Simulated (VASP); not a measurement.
TiPd, 2 atoms in the cell. Symmetry: Cm, No. 8, monoclinic system. Conventional cell: a = 3.981 Å, b = 3.981 Å, c = 3.866 Å, α = 90.00°, β = 90.00°, γ = 90.00°. Around Ti (site symmetry m) lie 8 Pd at 2.72 to 2.82 Å and 4 Ti at 2.81 Å. Pd (site symmetry m) has 8 Ti at 2.72 to 2.82 Å and 4 Pd at 2.81 Å as nearest neighbours. The cell comes from a database or a generator and needn't be the stable form of this composition. The cell isn't the ideal one: all Pd atoms moved -0.050 Å, as atom 2 towards its neighbour atom 1 (Ti) at 2.774 Å.

* Program: VASP 6.6.1
* Task: single point
* Functional: PBEsol
* Potentials or basis: VASP PAW PBE potentials, release 64 (Ti_sv, Pd)
* Cutoff: 520 eV
* k mesh: 16 × 16 × 12
* Occupations: gaussian, width 0.15 eV
* Spin: no spin polarisation
* Dipole correction: no
* Further INCAR settings: ALGO = Fast; EDIFF = 1e-07; NBANDS = 18

Potentials or basis: VASP PAW PBE potentials, release 64 (Ti_sv, Pd).

Command:

```bash
$ cat potpaw_PBE.64/Ti_sv/POTCAR potpaw_PBE.64/Pd/POTCAR > POTCAR
$ mpirun -np 1 vasp_std > vasp.out
```

Hardware: 1 thread of AMD EPYC 9R45 96-Core Processor (Zen 5) (shared host).

Task: Estimate the wall time of this run.

Result: It took 7.5 min on 1 thread of AMD EPYC 9R45 96-Core Processor (Zen 5), on a shared host, peak memory 0.52 GiB. Counts: scf iterations 30, k points 826.
